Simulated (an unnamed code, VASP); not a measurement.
# TiO2 in two plane-wave programs

One calculation is typed for both programs; each brings its own data sets. How far apart do they land? The cell is taken from a series of runs on this material, whose earlier steps may have relaxed, scaled, displaced or heated it; both programs get it as it stands.

Program: the unnamed code. Level of theory: plane waves, with VASP 6.6.1 beside it; LDA. Results are calculated unless marked as measured.

## (1) The starting structure

The structure is monoclinic, space group C2 (No. 5). Conventional cell: a = 9.164 Å, b = 5.370 Å, c = 6.133 Å, α = 90.00°, β = 90.00°, γ = 90.00°. Nearest to Ti lie 4 O at 1.79 to 1.80 Å. Nearest to O lie 2 Ti at 1.79 to 1.80 Å. Nearest to O lie 2 Ti at 1.79 to 1.80 Å. Farther neighbours and most contacts between anions are not listed.

Structure file:

```
Ti O
1.0
     5.37036    0.00000    0.00000
    -2.68518    4.58214    0.00000
     0.00000    0.00000    6.13300
Ti O
3 6
Cartesian
  2.4796 0.0000 2.0443
  4.1335 2.1024 4.0932
  1.4483 2.4797 6.1285
  1.4720 1.3188 1.3700
  3.4978 0.5724 3.4125
  3.0829 2.6987 5.4249
  0.3977 1.8834 4.7967
  -1.2132 3.2633 2.7187
  0.8126 4.0098 0.6762
```

## (2) VASP: single point, LDA

With cell and atoms fixed, the geometry can't cause a difference; cores, projectors, grids and the points listed under the comparison can.

Lines of VASP's logs that name or quote its potential files are left out.

Input file INCAR:

```
SYSTEM = TiO2
PREC = Accurate
ENCUT = 600
EDIFF = 1E-06
NELM = 120
ISMEAR = -1
SIGMA = 0.02
LREAL = .FALSE.
ALGO = Normal
GGA = PW92
NBANDS = 45
LASPH = .TRUE.
LORBIT = 11
LWAVE = .FALSE.
LCHARG = .FALSE.
ISIF = 2
GGA_COMPAT = .FALSE.
EFERMI = MIDGAP
KPAR = 2
```

Input file POSCAR:

```
TiO2
1.0
    5.3703650000      0.0000000000      0.0000000000
   -2.6851825000      4.5821404114      0.0000000000
    0.0000000000      0.0000000000      6.1330000000
Ti O
3 6
Direct
    0.4617193665      0.0000000000      0.3333333333
    0.9990994490      0.4588327269      0.6673999799
    0.5402667221      0.5411672731      0.9992666868
    0.4179976720      0.2878169008      0.2233768557
    0.7137675820      0.1249090837      0.5564110829
    0.8685379606      0.5889659821      0.8845498847
    0.2795719785      0.4110340179      0.7821167820
    0.1301807712      0.7121830992      0.4432898109
    0.5888584982      0.8750909163      0.1102555837
```

Input file KPOINTS:

```
Automatic mesh
0
Gamma
6 6 4
0 0 0
```

Potentials, in the order of the species: Ti_sv and O (LDA family, release 64).

Run with:

```sh
mpirun -np 2 vasp_std
```

Numbers of over 12 decimals in the logs are rounded to 6 here.

Log:

```text
[banner, memory and clock lines left out]
running    2 mpi-ranks, on    1 nodes
 distrk:  each k-point on    1 cores,    2 groups
 distr:  one band on    1 cores,    1 groups

 POSCAR found type information on POSCAR TiO
 POSCAR found :  2 types and       9 ions
|                                                                             |
|               ----> ADVICE to this user running VASP <----                  |
|                                                                             |
|     You enforced a specific xc type in the INCAR file but a different       |
|     [... a line on the potential file left out ...]
|     I HOPE YOU KNOW WHAT YOU ARE DOING!                                     |
|                                                                             |

 LDA part: xc-table for (Slater(with rela. corr.)+PW92), standard interpolation
 POSCAR, INCAR and KPOINTS ok, starting setup
 FFT: planning ... GRIDC
 FFT: planning ... GRID_SOFT
 FFT: planning ... GRID
 WAVECAR not read
 entering main loop
       N       E                     dE             d eps       ncg     rms          rms(c)
DAV:   1     0.110435371590E+04    0.11044E+04   -0.39362E+04  4278   0.190E+03
DAV:   2     0.939916552138E+02   -0.10104E+04   -0.97370E+03  4611   0.556E+02
DAV:   3    -0.945398088093E+02   -0.18853E+03   -0.18640E+03  5804   0.220E+02
DAV:   4    -0.108757418040E+03   -0.14218E+02   -0.14197E+02  6604   0.605E+01
DAV:   5    -0.109629335718E+03   -0.87192E+00   -0.87160E+00  6380   0.117E+01    0.441E+01
DAV:   6    -0.874173096607E+02    0.22212E+02   -0.18315E+02  6691   0.102E+02    0.181E+01
DAV:   7    -0.866371344282E+02    0.78018E+00   -0.41117E+01  6143   0.402E+01    0.124E+01
DAV:   8    -0.863928182708E+02    0.24432E+00   -0.45941E+00  5623   0.179E+01    0.316E+00
DAV:   9    -0.863228238116E+02    0.69994E-01   -0.88045E-01  6213   0.694E+00    0.131E+00
DAV:  10    -0.863291812162E+02   -0.63574E-02   -0.14946E-01  5757   0.332E+00    0.604E-01
DAV:  11    -0.863277622451E+02    0.14190E-02   -0.23071E-02  5171   0.140E+00    0.123E-01
DAV:  12    -0.863278565092E+02   -0.94264E-04   -0.10474E-03  6421   0.267E-01    0.108E-01
DAV:  13    -0.863278940567E+02   -0.37548E-04   -0.48989E-04  5350   0.176E-01    0.180E-02
DAV:  14    -0.863278946424E+02   -0.58575E-06   -0.61059E-05  6455   0.474E-02    0.742E-03
DAV:  15    -0.863278953720E+02   -0.72953E-06   -0.79225E-06  5384   0.204E-02
   1 F= -.86327895E+02 E0= -.86327895E+02  d E =0.000000E+00
```

OUTCAR, selected parts (step 2):

```text
ion  position               nearest neighbor table
   1  0.462  0.000  0.333-   8 1.79   4 1.79   9 1.80   5 1.80
   2  0.999  0.459  0.667-   5 1.79   7 1.79   6 1.80   8 1.80
   3  0.540  0.541  0.999-   9 1.79   6 1.79   7 1.80   4 1.80
   4  0.418  0.288  0.223-   1 1.79   3 1.80
   5  0.714  0.125  0.556-   2 1.79   1 1.80
   6  0.869  0.589  0.885-   3 1.79   2 1.80
   7  0.280  0.411  0.782-   2 1.79   3 1.80
   8  0.130  0.712  0.443-   1 1.79   2 1.80
   9  0.589  0.875  0.110-   3 1.79   1 1.80

  LATTYP: Found a base centered orthorhombic cell.
 ALAT       =     5.3703650000
 B/A-ratio  =     1.7064539976
 C/A-ratio  =     1.1420080386

 Subroutine GETGRP returns: Found  2 space group operations
 (whereof  1 operations were pure point group operations)

The static configuration has the point symmetry C_1 .
 The point group associated with its full space group is C_2 .

 Found     47 irreducible k-points:

   k-points           NKPTS =     47   k-points in BZ     NKDIM =     47   number of bands    NBANDS=     45

   dimension x,y,z NGX =    48 NGY =   42 NGZ =   50
   dimension x,y,z NGXF=    96 NGYF=   84 NGZF=  100

   ENCUT  =  600.0 eV  44.10 Ry    6.64 a.u.  10.73 10.61 12.25*2*pi/ulx,y,z

   NELECT =      72.0000    total number of electrons

 k-points in reciprocal lattice and weights: Automatic mesh
   0.00000000  0.00000000  0.00000000       0.007
   0.16666667  0.00000000  0.00000000       0.028
   0.33333333 -0.00000000  0.00000000       0.028
   0.50000000  0.00000000  0.00000000       0.014
   0.00000000  0.16666667  0.00000000       0.014
   0.16666667  0.16666667  0.00000000       0.028
   0.33333333  0.16666667  0.00000000       0.028
   0.50000000  0.16666667  0.00000000       0.028
  -0.33333333  0.16666667  0.00000000       0.014
[...]
0.33333333  0.33333333  0.50000000       0.014
   0.00000000  0.50000000  0.50000000       0.007

 average (electrostatic) potential at core
       1 -79.9040       2 -79.9024       3 -79.9024       4 -74.9090       5 -74.9164
       6 -74.9010       7 -74.9010       8 -74.9090       9 -74.9164

 E-fermi :   0.9575

 k-point     1 :       0.0000    0.0000    0.0000
  band No.  band energies     occupation
    ...
     32      -1.7506      2.00000
     33      -1.7458      2.00000
     34      -1.1863      2.00000
     35      -1.1470      2.00000
     36      -1.1324      2.00000
     37       2.9343      0.00000
     38       3.4190      0.00000
     39       3.4326      0.00000
     40       3.7859      0.00000
     41       3.7941      0.00000
    ...

 k-point     2 :       0.1667    0.0000    0.0000
  band No.  band energies     occupation
    ...
     32      -1.7086      2.00000
     33      -1.5106      2.00000
     34      -1.2744      2.00000
     35      -1.2553      2.00000
     36      -1.0940      2.00000
     37       3.0105      0.00000
     38       3.3363      0.00000
     39       3.4205      0.00000
     40       3.7355      0.00000
     41       3.8518      0.00000
    ...

 k-point     3 :       0.3333   -0.0000    0.0000
  band No.  band energies     occupation
    ...
     32      -1.6569      2.00000
     33      -1.5932      2.00000
     34      -1.5056      2.00000
     35      -1.1717      2.00000
     36      -0.9441      2.00000
     37       3.0671      0.00000
     38       3.1557      0.00000
     39       3.4174      0.00000
     40       3.8374      0.00000
     41       4.1911      0.00000
    ...

  Total        1.0652655      1.2792021     -0.6338364      0.0000000      0.0990420      0.0000000
  in kB       11.3089761     13.5801504     -6.7288771      0.0000000      1.0514409      0.0000000
  external PRESSURE =       6.0534165 kB  Pullay stress =       0.0000000 kB

  energy-cutoff  :      600.00
  volume of cell :      150.92
      direct lattice vectors                 reciprocal lattice vectors
     5.370365000  0.000000000  0.000000000     0.186207083  0.109119310  0.000000000
    -2.685182500  4.582140411  0.000000000     0.000000000  0.218238620  0.000000000
     0.000000000  0.000000000  6.133000000     0.000000000  0.000000000  0.163052340

 POSITION                                       TOTAL-FORCE (eV/Angst)
 -----------------------------------------------------------------------------------
      2.47960      0.00000      2.04433        -0.000690      0.000000     -0.000000
      4.13348      2.10244      4.09316         0.003885     -0.000457      0.001229
      1.44830      2.47970      6.12850         0.003885      0.000457     -0.001229
      1.47196      1.31882      1.36997        -0.058007      0.014468      0.036213
      3.49779      0.57235      3.41247         0.017382     -0.060250      0.035302
      3.08288      2.69872      5.42494         0.037085      0.045298      0.033701
      0.39770      1.88342      4.79672         0.037085     -0.045298     -0.033701
     -1.21322      3.26332      2.71870        -0.058007     -0.014468     -0.036213
      0.81261      4.00979      0.67620         0.017382      0.060250     -0.035302
 -----------------------------------------------------------------------------------
    total drift:                                0.000157      0.000024     -0.000050

  FREE ENERGIE OF THE ION-ELECTRON SYSTEM (eV)
  ---------------------------------------------------
  free  energy   TOTEN  =       -86.3278953720 eV

  energy  without entropy=      -86.3278953720  energy(sigma->0) =      -86.32789537

 total charge
# of ion       s       p       d       tot
------------------------------------------
    1        2.273   6.319   2.041  10.633
    2        2.272   6.319   2.039  10.631
    3        2.272   6.319   2.039  10.631
    4        1.567   3.474   0.000   5.041
    5        1.567   3.474   0.000   5.042
    6        1.567   3.474   0.000   5.041
    7        1.567   3.474   0.000   5.041
    8        1.567   3.474   0.000   5.041
    9        1.567   3.474   0.000   5.042
--------------------------------------------------
tot         16.221  39.803   6.119  62.143

[... 3 further parts left out ...]
```

The run ends at a pressure of 0.61 GPa, with forces up to 0.072 eV/Å.

## (3) the unnamed code: single point, LDA

The unnamed code runs on its PAW soft_1 files.

The same cell, functional (in two slightly different forms), mesh and smearing now go to the unnamed code, which takes its cutoff from its data sets.

Input file input.yaml:

```yaml
crystal:
  lattice:
    - [5.370365, 0.0, 0.0]
    - [-2.6851825, 4.5821404114, 0.0]
    - [0.0, 0.0, 6.133]
  atoms:
    - { symbol: Ti, position: [0.4617193665, 0.0, 0.3333333333] }
    - { symbol: Ti, position: [-0.000900551, 0.4588327269, 0.6673999799] }
    - { symbol: Ti, position: [0.5402667221, 0.5411672731, -0.0007333132] }
    - { symbol: O, position: [0.417997672, 0.2878169008, 0.2233768557] }
    - { symbol: O, position: [0.7137675819, 0.1249090837, 0.5564110829] }
    - { symbol: O, position: [0.8685379606, 0.5889659821, 0.8845498847] }
    - { symbol: O, position: [0.2795719785, 0.4110340179, 0.782116782] }
    - { symbol: O, position: [0.1301807712, 0.7121830992, 0.4432898109] }
    - { symbol: O, position: [0.5888584983, 0.8750909163, 0.1102555837] }
kpoints:
  mp_grid: { grid: [6, 6, 4] }
  band_path:
    path:
      - [0.0, 0.0, 0.0]
      - [0.5, 0.0, 0.0]
      - [0.33333333, 0.33333333, 0.0]
      - [0.0, 0.0, 0.5]
      - [0.5, 0.0, 0.5]
      - [0.33333333, 0.33333333, 0.5]
    npoints: 1
hamiltonian:
  xc: lda
  pseudopotentials: { kind: paw, paw: { folder: soft_1 }, xc_functional: pbe }
scf:
  occupations: { method: fermi_dirac, width: 0.02 }
  n_extra_bands: 7
output:
  eigenvalues: true
  forces: true
  stress: true
```

Run with:

```sh
dft run input.yaml --threads 3 --pin off --max-ram 92160MiB --backend cuda --events-out ev --progress --plain --runs-dir out --devices 1 --max-vram 13GiB
```

Log:

```text
scf.n_extra_bands = 7 over 36 filled bands (N_el = 72.0): the run solves 43 bands
GPUs: using 1 of 1 available (devices: 1).
Engine: dft, x86_64-unknown-linux-gnu
Pseudopotentials: kind: paw
Pseudopotential: Ti, paw, valence charge 12, recommended cutoff 420 eV (normal), soft_1/Ti.paw
Pseudopotential: O, paw, valence charge 6, recommended cutoff 420 eV (normal), soft_1/O.paw
Functional definition: SPW92
  exchange = slater_x
  correlation = pw_c
device memory: the entry about to start is reckoned to put 3.2 GiB on a device that reports 50.7 GiB free (of which the cap on the GPU budget leaves the run 13.0 GiB)
GPU FFT provider: cuFFT
GPU libraries: cuBLAS 13.8.2, cuFFT 12.4.0, cuSOLVER 12.3.4
Crystal: 9 atoms, lattice volume = 150.919 Å³
Basis set: ecut = 420 eV, 2975 PW (Γ)
Bands: 43, of which v1, the nominal top of the filled ones, is band 36 counted from 1 (35 counted from 0)
Symmetry: 2 space group operations
Space group: C2 (ITA 5), of the structure as read, at distance tolerance 5.3e-5 Å
k-points: 47 of 144 (time reversal used)
Non-local potential: Ti, projectors of the file, l = 0: 3, l = 1: 2, l = 2: 3, l = 3: 1
Non-local potential: O, projectors of the file, l = 0: 2, l = 1: 2, l = 2: 1
PAW form: soft (Blöchl's): semilocal exchange-correlation on the pseudo side does not see the compensation charge
PAW frozen core: Ti, regenerated for the run's functional, and the local potential with it (the file was generated under x = pbe(κ = 0.804, μ = 0.219515), c = pbe(β = 0.066725))
PAW frozen core: O, regenerated for the run's functional, and the local potential with it (the file was generated under x = pbe(κ = 0.804, μ = 0.219515), c = pbe(β = 0.066725))
PAW one-centre angular grid: Ti, 590 points (default); XC on 64 Gauss nodes
PAW one-centre angular grid: O, 110 points (default); XC on 64 Gauss nodes
Initial density: superposition of atomic densities (chi_scale 0.1, normalization cell, long waves kept (reshape's long-wave potential 0.01 eV rms))
Initial wavefunctions: pseudopotential atomic-orbital guess
GPU buffer pool allocated for 58320 grid points (all kernels)
GPU transforms: local potential and band sums: pruned to the plane-wave sphere, on 36×36×45
Functional: x = slater, c = lda
SCF iter   1: F=—  HF=-10696.058243 eV  |F-HF|=—  |Δ(HF+E_count)|=         —  Δρ=5.38e-2  dr2=6.23e0  ethr=3.10e-3  ⟨swp⟩=5.7  Hψ=7153  notcnv=0
preconditioner: auto → Resta (q_TF=auto, 2.412 Å⁻¹)  ε∞=5.8  [insulator: Δε(μ)=3.092 eV  Ē_g=9.534 eV  σ=0.020 eV  W_gap=1.00  n_scr=28 (ndim 8)  ℏωp=20.9 eV  f_vac=0.077  D(μ)=0.00/eV (n_scr^D=0)  ε∞_Penn≈5.8]
SCF iter   2: F=—  HF=-10694.474813 eV  |F-HF|=—  |Δ(HF+E_count)|=    1.58e0  Δρ=2.90e-2  dr2=1.94e0  ethr=3.10e-3  ⟨swp⟩=2.8  Hψ=3574  notcnv=0  defer=99
SCF iter   3: F=—  HF=-10693.902163 eV  |F-HF|=—  |Δ(HF+E_count)|=   5.73e-1  Δρ=1.71e-2  dr2=4.53e-1  ethr=2.69e-3  ⟨swp⟩=3.0  Hψ=3417  notcnv=0  defer=99
SCF iter   4: F=—  HF=-10693.861145 eV  |F-HF|=—  |Δ(HF+E_count)|=   4.10e-2  Δρ=1.14e-2  dr2=2.09e-1  ethr=6.29e-4  ⟨swp⟩=3.0  Hψ=3646  notcnv=0  defer=99
SCF iter   5: F=—  HF=-10693.834563 eV  |F-HF|=—  |Δ(HF+E_count)|=   2.66e-2  Δρ=4.07e-3  dr2=2.99e-2  ethr=2.91e-4  ⟨swp⟩=2.0  Hψ=2991  notcnv=0  defer=99
SCF iter   6: F=—  HF=-10693.834970 eV  |F-HF|=—  |Δ(HF+E_count)|=   4.07e-4  Δρ=7.97e-4  dr2=1.44e-3  ethr=4.16e-5  ⟨swp⟩=2.1  Hψ=3002  notcnv=0  defer=99
SCF iter   7: F=—  HF=-10693.835682 eV  |F-HF|=—  |Δ(HF+E_count)|=   7.12e-4  Δρ=5.45e-4  dr2=5.28e-4  ethr=2.00e-6  ⟨swp⟩=2.0  Hψ=3243  notcnv=0  defer=99
SCF iter   8: F=—  HF=-10693.834953 eV  |F-HF|=—  |Δ(HF+E_count)|=   7.29e-4  Δρ=9.37e-5  dr2=1.55e-5  ethr=7.33e-7  ⟨swp⟩=2.0  Hψ=2985  notcnv=0  defer=99
SCF iter   9: F=—  HF=-10693.835497 eV  |F-HF|=—  |Δ(HF+E_count)|=   5.45e-4  Δρ=7.62e-5  dr2=8.76e-6  ethr=2.15e-8  ⟨swp⟩=2.0  Hψ=3035  notcnv=0  defer=99
SCF iter  10: F=—  HF=-10693.835497 eV  |F-HF|=—  |Δ(HF+E_count)|=   8.56e-7  Δρ=3.08e-5  dr2=1.64e-6  ethr=1.22e-8  ⟨swp⟩=2.0  Hψ=2881  notcnv=0  defer=99
SCF iter  11: F=—  HF=-10693.835497 eV  |F-HF|=—  |Δ(HF+E_count)|=   2.09e-7  Δρ=1.20e-5  dr2=2.60e-7  ethr=2.27e-9  ⟨swp⟩=2.0  Hψ=2768  notcnv=0  defer=99
SCF iter  12: F=-10693.835497 eV  HF=-10693.835497 eV  |F-HF|=7.23e-9  |Δ(HF+E_count)|=   6.69e-9  Δρ=5.62e-6  dr2=5.80e-8  ethr=1.39e-10  ⟨swp⟩=14.7  Hψ=8803  notcnv=0
SCF 1 converged in 12 iterations: F = -10693.835497 eV  dr2 = 5.80e-8
  greatest PAW one-centre occupation: 0.998 electrons in one spin orbital (limit 2), on the Ti atom at site 2 (counted from 0), in its partial waves of l = 0
device memory: the entry about to start is reckoned to put 2.2 GiB on a device that reports 44.6 GiB free (of which the cap on the GPU budget leaves the run 13.0 GiB)
NSCF: frozen V_eff on 6 k-points
SCF converged after 12 iterations
Free energy (F): -10693.835497 eV
Harris-Foulkes:  -10693.835497 eV  (|F-HF|=7.23e-9)
Internal energy: -10693.835497 eV  (E = F + TS)
E sigma→0 (E₀):  -10693.835497 eV
Fermi energy:    3.569641 eV
--- Per-component energies (eV) ---
  E_band       = -1008.612086
  E_kinetic    = 1843.193067
  E_local      = -7527.024815  (includes V_loc(G=0)·N_el)
  E_nonlocal   = 515.674664
  E_hartree    = 2960.256850
  E_xc         = -764.562731
  E_vxc        = -974.002999  (∫ρ·V_xc dr)
  E_paw        = -3889.226814  (= ΣΔE_a)
  E_vpaw       = -786.966253  (= ΣTr[D̂ρ^β])
  E_aug_tail   = 0.004438  (compensation charges beyond the density's cutoff)
  E_ewald      = -3833.709536
  E_core_change = 1.559381  (= ΣΔE_core)
  E_smearing   = -0.000000  (= −TS)
  E_closure    = -0.000000  (closes the sum)
  Σ components = -10693.835497   (vs F -10693.835497, Δ=0.00e0)
--- Forces (eV/Å), atoms counted from 1 ---
  atom   1  Ti     0.00022016     0.00000000    -0.00000000
  atom   2  Ti     0.00052750    -0.00004321    -0.00036425
  atom   3  Ti     0.00052750     0.00004321     0.00036425
  atom   4  O      0.00015317    -0.00016777    -0.00016498
  atom   5  O     -0.00015407    -0.00034258    -0.00030100
  atom   6  O     -0.00059644     0.00003474     0.00067736
  atom   7  O     -0.00059644    -0.00003474    -0.00067736
  atom   8  O      0.00015317     0.00016777     0.00016498
  atom   9  O     -0.00015407     0.00034258     0.00030100
  max |Σ_I F_I| component: 8.05e-5 eV/Å
--- Stress (GPa, compression-positive) ---
        0.543604       0.000000       0.000000
        0.000000       0.776743       0.108794
        0.000000       0.108793      -1.345263
  P = ⅓ Tr σ = -0.0083 GPa (-0.083 kbar)
--- Band table (eV; the first three rows and the last of 47) ---
  k-point 0: bands = [... 32 lower, 0.8376, 1.3961, 1.4334, 1.4476, 5.5462, 6.0328, 6.0463, 6.3977, ... 3 higher]
  k-point 1: bands = [... 32 lower, 1.1406, 1.4872, 1.5417, 1.5998, 5.5966, 5.7051, 6.0272, 6.2510, ... 3 higher]
  k-point 2: bands = [... 32 lower, 1.1072, 1.6596, 1.6755, 1.6806, 5.3799, 5.8818, 5.9073, 6.1258, ... 3 higher]
  k-point 46: bands = [... 32 lower, 1.0258, 1.2398, 1.3737, 1.5988, 5.7654, 5.9661, 6.2540, 6.5551, ... 3 higher]
```

Run time: 16 s. Hardware: 1 × NVIDIA H100 80GB HBM3 (shared by up to 6 runs) with 3 threads of AMD EPYC 7R13 (Zen 3), shared host; peak memory 0.93 GiB.

The column dr2 measures how far the density is from self-consistency, as an energy; F and HF (Harris–Foulkes) agree once it is small.

## (4) Side by side

Known differences besides the potentials themselves: the cutoff is 420 eV in the unnamed code and 600 eV in VASP; VASP's log shows a relativistic correction to its local exchange, the unnamed code's none. Total energies have different zeros and are not compared.

The two programs side by side:

```csv
quantity,unnamed code,VASP,difference
pressure (GPa),-0.01,0.61,-0.61
gap on the k mesh (eV),3.648,3.615,+0.033
```

Forces (eV/Å; atoms numbered as in POSCAR):

```csv
atom,"unnamed code x, y, z","VASP x, y, z"
Ti1,"0.000, 0.000, 0.000","-0.001, 0.000, 0.000"
Ti2,"0.001, 0.000, 0.000","0.004, 0.000, 0.001"
Ti3,"0.001, 0.000, 0.000","0.004, 0.000, -0.001"
O4,"0.000, 0.000, 0.000","-0.058, 0.014, 0.036"
O5,"0.000, 0.000, 0.000","0.017, -0.060, 0.035"
O6,"-0.001, 0.000, 0.001","0.037, 0.045, 0.034"
O7,"-0.001, 0.000, -0.001","0.037, -0.045, -0.034"
O8,"0.000, 0.000, 0.000","-0.058, -0.014, -0.036"
O9,"0.000, 0.000, 0.000","0.017, 0.060, -0.035"
```

The forces differ by 33 meV/Å r.m.s., where the r.m.s. force is 0.000 eV/Å in the unnamed code and 0.033 eV/Å in VASP: the atoms lie near their places of rest in the unnamed code, so a percentage would say little (all taken over all components). A gap on the mesh is an upper bound, since the band edges may lie between its points.

## (5) Results

```
r.m.s. force difference (single point, LDA) : 33 meV/Å
difference in pressure (single point, LDA)  : -0.61 GPa
```

**Reading.** The r.m.s. force difference is 33 meV/Å (single point, LDA), beyond the 12 meV/Å picked in this series as the mark of a large difference. What causes the difference of the single point, LDA pair stays open here. 3 further pairs of this series are not shown here. Such differences can come from data sets, numerical settings and the points named under the comparisons, not from the functional's error against experiment.

[Lines on the potential files, build, host, timing and source positions are cut from VASP's logs without a mark.]

[Logs are printed without paths, hosts, clocks, repeated set-up lines and the standing remarks that a program may print on its own settings, such as how far it seeks lower states.]

[Hosts, paths, dates, database ids (printed as entryN), source tags and the programs' standing remarks are cut or masked in the printed files.]

[VASP runs that did not converge can be left out without a line of their own.]
